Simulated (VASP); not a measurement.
Set up this calculation in VASP 6.6.1, as the native input.

```
Task                   : single point
Functional             : r2SCAN
Potentials or basis    : VASP PAW PBE potentials, release 64 (Li_sv, Pb_d)
Cutoff                 : 520 eV
k mesh                 : 6 × 6 × 6
Occupations            : gaussian, width 0.1 eV
Spin                   : no spin polarisation
Dipole correction      : no
Further INCAR settings : ALGO = Normal; EDIFF = 1e-06; NBANDS = 16
```

LiPb:

```xyz
2
Lattice="2.4935 1.4396 2.0627 -2.4935 1.4396 2.0627 0.0000 -2.8792 2.0627" Properties=species:S:1:pos:R:3 pbc="T T T"
Li    0.0000    0.0000    3.0940
Pb    0.0000    0.0000    0.0000
```

The input as run:

POSCAR

```
LiPb
1.0
    2.4935002839      1.4396230601      2.0626700000
   -2.4935002839      1.4396230601      2.0626700000
    0.0000000000     -2.8792461203      2.0626700000
Li Pb
1 1
Direct
    0.5000000000      0.5000000000      0.5000000000
    0.0000000000      0.0000000000      0.0000000000
```

INCAR.step1

```
ALGO = Normal
EDIFF = 1E-4
ENCUT = 520
GGA = PE
ISMEAR = 0
LASPH = True
LCHARG = False
LREAL = False
LWAVE = True
NBANDS = 16
NELM = 100
PREC = Accurate
SIGMA = 0.1
```

INCAR.step2

```
ALGO = Normal
EDIFF = 1E-6
ENCUT = 520
ISIF = 2
ISMEAR = 0
ISTART = 1
LASPH = True
LCHARG = True
LELF = True
LMIXTAU = True
LREAL = False
LVHAR = True
LWAVE = False
METAGGA = R2SCAN
NBANDS = 16
NELM = 100
PREC = Accurate
SIGMA = 0.1
```

KPOINTS

```
k-points
0
Gamma
  6 6 6
```

Potentials or basis: VASP PAW PBE potentials, release 64 (Li_sv, Pb_d).

Launch:

```bash
$ cat potpaw_PBE.64/Li_sv/POTCAR potpaw_PBE.64/Pb_d/POTCAR > POTCAR
$ cp INCAR.step1 INCAR
$ mpirun -np 1 vasp_std > vasp.out
$ cp INCAR.step2 INCAR
$ mpirun -np 1 vasp_std > vasp.out
```

Results of the run:

- Band gap on the k mesh: none (metal or under the smearing width)

Run time: 55 s on 1 thread of Intel(R) Xeon(R) Platinum 8375C CPU @ 2.90GHz (Ice Lake) (shared host), peak memory 0.17 GiB.
